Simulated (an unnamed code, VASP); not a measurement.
# Cross-check of Si54PN71 (P_N) between VASP and the unnamed code, part 2 of 2

Wanted: the spread between two codes on one cell, functional and k mesh. Of the first pair: The structure shown is the start of the unnamed-code relaxation below; VASP solves that cell, so the two are compared at the walk's first step.

VASP 6.6.1 and the unnamed code.

So far. Step 3 (VASP: single point, PBEsol, start cell, pair 1): The run ends at a pressure of 6.77 GPa, with forces up to 14 eV/Å.

### 4. Side by side

Known differences besides the potentials themselves: VASP starts from the moments at which the unnamed code ended; fixed occupations in the unnamed code, narrow Gaussian smearing in VASP; the cutoff is 420 eV in the unnamed code and 520 eV in VASP (PREC = Accurate, projectors in real space); the unnamed code makes its cores anew for this functional, VASP keeps those of its PBE data sets. Total energies have different zeros and are not compared.

Forces on 7 of the 126 atoms, those with the largest forces and the largest differences (eV/Å; atoms numbered as in POSCAR):

```
atom        unnamed x, y, z           VASP x, y, z
Si32  0.848, -13.570, 0.031  0.833, -13.480, 0.037
Si35   0.181, 8.761, -8.572   0.181, 8.741, -8.500
Si38  1.423, -1.685, -2.302  1.429, -1.699, -2.313
Si48   0.794, -2.871, 1.977   0.802, -2.885, 1.993
Si53  -0.228, 7.255, 10.025   -0.221, 7.219, 9.960
 N88   0.353, -3.040, 0.809   0.356, -3.065, 0.808
N103  -2.950, -1.076, 0.052  -2.967, -1.074, 0.052
```

The forces differ by 12 meV/Å r.m.s., which is 0.8 % of the r.m.s. force of 1.557 eV/Å (both taken over all components). Moments aren't recorded for both runs of this pair, so they may hold unlike magnetic states. The cell carries a charge of -1 e against a uniform background, so its pressure also hangs on how the neutralising background is counted, and in a defect's cell a gap may be the spacing between its levels.

### 5. The unnamed code: relaxation, PBEsol

This run makes the geometry at which the two programs are then compared.

The structure compared here is the end of the unnamed-code relaxation.

This is the run of step 2 again, met here at its other cell.

### 6. VASP: single point, PBEsol, relaxed atoms in a fixed cell, pair 2

The same cell, functional and mesh now go to VASP, with its own data sets.

INCAR

```
SYSTEM = Si54PN71
PREC = Accurate
ENCUT = 520
EDIFF = 1E-06
NELM = 200
ISMEAR = 0
SIGMA = 0.01
LREAL = Auto
ALGO = Normal
GGA = PS
NELECT = 577
NBANDS = 384
ISPIN = 2
MAGMOM = 0 0 0 0 0 0 0 0 0 0 0 0.01 0 0 0 0 0.03 0 0 0 0 0 0 0 0 0 0 0 0 0.01 0 0 0 0 0 0 0 0 0 0 0 0 0 0 0 0 0 0 0 0.01 0 0 0.06 0 0 0 0 0 0 0.02 0 0 0 -0 -0 -0 0 0 -0 0 0 0 0 -0 0.03 0 0 0 0 0 -0 0 0 0 0 -0 0 0 0 0 -0 0 -0 0 0 0 0 0 0 0 0 0 0.01 0 -0 0 0.02 0 0 0 0 -0 -0 0 0 -0 -0 0 -0 0 -0 0.03 0 0.07 0 0
LORBIT = 11
LWAVE = .FALSE.
LCHARG = .FALSE.
ISIF = 2
ISYM = 0
NUPDOWN = 1
LASPH = .TRUE.
GGA_COMPAT = .FALSE.
NCORE = 4
```

POSCAR

```
Si54PN71
1.0
   11.4366858800      6.6029736700      0.0000000000
  -11.4366858800      6.6029736700      0.0000000000
    0.0000000000      0.0000000000      8.7307673400
Si N P
54 71 1
Direct
    0.0209939304      0.8080865973      0.2494106337
    0.3532357906      0.4733247766      0.2496166345
[... 9 atom lines left out ...]
    0.8680302613      0.5508116706      0.2489875084
[... 1 atom line left out ...]
    0.4556590472      0.3161167016      0.2485237423
[... 2 atom lines left out ...]
    0.6539564049      0.5297141580      0.0691529343
[... 2 atom lines left out ...]
    0.3517481916      0.4722695593      0.5834265507
    0.6845987196      0.1416771832      0.5832106670
[... 1 atom line left out ...]
    0.5467288307      0.6862462603      0.4164329893
[... 2 atom lines left out ...]
    0.4702368709      0.1180594482      0.4148820571
    0.8082781921      0.7893069093      0.4158855596
    0.1846834698      0.2084196277      0.5829295470
[... 1 atom line left out ...]
    0.8636354501      0.5511389949      0.5813151102
[... 1 atom line left out ...]
    0.4287868478      0.2911533276      0.5834147593
[... 2 atom lines left out ...]
    0.6562380536      0.5323458082      0.4012253860
[... 2 atom lines left out ...]
    0.3523803330      0.4721389813      0.9163596661
[... 2 atom lines left out ...]
    0.5461292692      0.6863633508      0.7496520380
    0.8791877184      0.3555527279      0.7493828956
[... 1 atom line left out ...]
    0.4689331200      0.1157474450      0.7509212533
    0.8083294064      0.7907156328      0.7497880981
[... 2 atom lines left out ...]
    0.8676546423      0.5527968183      0.9191537124
[... 1 atom line left out ...]
    0.4434489818      0.3062682484      0.9168620253
[... 2 atom lines left out ...]
    0.6639690335      0.5406231823      0.7887984593
[... 2 atom lines left out ...]
    0.3332199203      0.3338119027      0.2493464580
[... 3 atom lines left out ...]
    0.6670111154      0.6688957825      0.0871369399
[... 7 atom lines left out ...]
    0.4497955821      0.2387420052      0.0843470674
[... 8 atom lines left out ...]
    0.5816384757      0.4537596051      0.2404873749
[... 1 atom line left out ...]
    0.0046880287      0.6700064780      0.5811828448
    0.3226440989      0.3291990483      0.5830492298
[... 3 atom lines left out ...]
    0.6682563579      0.6694278341      0.4134447948
    0.2127742651      0.4568132227      0.5832122385
    0.5443864457      0.1234220533      0.5831818707
    0.8827108161      0.7948339972      0.5828507041
[... 1 atom line left out ...]
    0.4243298584      0.5457521108      0.4173315719
[... 2 atom lines left out ...]
    0.4389327084      0.2304168989      0.4094506213
[... 1 atom line left out ...]
    0.2091261206      0.0901615794      0.5827931363
    0.5422356656      0.7569810399      0.5826127478
    0.8781842496      0.4263969868      0.5820008116
[... 2 atom lines left out ...]
    0.8009732086      0.5610506807      0.4101596156
[... 3 atom lines left out ...]
    0.3261189035      0.3301504384      0.9159028606
[... 3 atom lines left out ...]
    0.6682970204      0.6727741540      0.7493631155
[... 4 atom lines left out ...]
    0.4234030150      0.5459120999      0.7493711394
    0.7561227709      0.2156402866      0.7496151709
[... 1 atom line left out ...]
    0.4317265097      0.2238437571      0.7554775430
[... 6 atom lines left out ...]
    0.8046234563      0.5610065875      0.7532466352
[... 1 atom line left out ...]
    0.5639568232      0.4432229081      0.9229908425
[... 1 atom line left out ...]
    0.6045893548      0.4213852008      0.5945553018
```

KPOINTS

```
Points of the shifted mesh
1
Reciprocal
 0.2500000000  0.2500000000  0.2500000000 1
```

The projector-augmented-wave data sets are Si, N and P (PBE family, release 64).

Command:

```console
$ mpirun -np 16 vasp_std
```

Numbers of over 12 decimals in the logs are rounded to 6 here.

Output:

```text
[banner, memory and clock lines left out]
running   16 mpi-ranks, on    1 nodes
[...]
[... a notice as in an earlier step ...]

 LDA part: xc-table for (Slater+PW92), standard interpolation
 POSCAR, INCAR and KPOINTS ok, starting setup
[...]
entering main loop
       N       E                     dE             d eps       ncg     rms          rms(c)
DAV:   1     0.271878878992E+04    0.27188E+04   -0.28442E+05  1544   0.139E+03
DAV:   2    -0.933562085761E+03   -0.36524E+04   -0.34993E+04  1872   0.299E+02
DAV:   3    -0.120108418105E+04   -0.26752E+03   -0.26522E+03  1872   0.827E+01
DAV:   4    -0.120713078379E+04   -0.60466E+01   -0.60194E+01  1936   0.127E+01
DAV:   5    -0.120728768871E+04   -0.15690E+00   -0.15661E+00  1880   0.198E+00BRMIX: very serious problems
 the old and the new charge density differ
 old charge density:   576.00000 new  577.00000
    0.870E+01
DAV:   6    -0.106838256556E+04    0.13891E+03   -0.51627E+02  1768   0.311E+01    0.402E+01
DAV:   7    -0.106627085059E+04    0.21117E+01   -0.26691E+01  1880   0.739E+00    0.184E+01
DAV:   8    -0.106530888360E+04    0.96197E+00   -0.19620E+00  1856   0.238E+00    0.678E+00
DAV:   9    -0.106516899276E+04    0.13989E+00   -0.30519E-01  1872   0.103E+00    0.207E+00
[...]
DAV:  18    -0.106518773096E+04   -0.52340E-05   -0.41959E-06  1544   0.281E-03    0.267E-03
DAV:  19    -0.106518773202E+04   -0.10678E-05   -0.11953E-06  1344   0.160E-03    0.144E-03
DAV:  20    -0.106518773206E+04   -0.33266E-07   -0.20038E-07  1056   0.671E-04
   1 F= -.10651877E+04 E0= -.10651877E+04  d E =-.146123E-40  mag=     1.0000
```

OUTCAR, selected parts (step 6):

```text
 magnetization (x)
# of ion       s       p       d       tot
------------------------------------------
    1        0.000   0.000   0.000   0.000
    2        0.000   0.000   0.000   0.000
    3        0.000   0.000   0.000   0.000
    4        0.000   0.000   0.000   0.000
    5        0.001   0.003   0.000   0.004
    6        0.000  -0.000   0.000   0.000
[...]
124        0.025   0.041   0.000   0.066
  125        0.000   0.000   0.000   0.000
  126        0.001   0.002   0.000   0.003
--------------------------------------------------
tot          0.140   0.296   0.000   0.436
```

The run ends at a pressure of 4.13 GPa, with forces up to 0.023 eV/Å.

### 7. Differences

What differs besides the data sets and the points named for the pairs above, as far as they apply: site moments are counted in spheres of each program's own size. Total energies have different zeros and are not compared.

The two programs side by side:

```
                             quantity  unnamed  VASP  difference
total moment, fixed by the input (μB)    1.00  1.00        0.00
                  moment on Si53 (μB)    0.06  0.10       -0.05
                  moment on N124 (μB)    0.07  0.07        0.00
                  moment on Si17 (μB)    0.03  0.05       -0.02
```

The largest component of a force difference here is 26 meV/Å. The cell carries a charge of -1 e against a uniform background, so its pressure also hangs on how the neutralising background is counted, and in a defect's cell a gap may be the spacing between its levels.

### 8. What came out

* r.m.s. force difference (single point, PBEsol, start cell, pair 1): 0.77 % of the r.m.s. force
* difference in moment on Si53 (single point, PBEsol, relaxed atoms in a fixed cell, pair 2): -0.046 μB

In words: The r.m.s. force difference is 0.77 % of the r.m.s. force (single point, PBEsol, start cell, pair 1), within the 3 % picked in this series as the mark of a large difference. How closely two codes agree says nothing of how well the functional describes the real material.

[Lines on the potential files, build, host, timing and source positions are cut from VASP's logs without a mark.]

[Logs are printed without paths, hosts, clocks, repeated set-up lines and the standing remarks that a program may print on its own settings, such as how far it seeks lower states.]

[Hosts, paths, dates, database ids (printed as entryN), source tags and the programs' standing remarks are cut or masked in the printed files.]

[VASP runs that did not converge can be left out without a line of their own.]
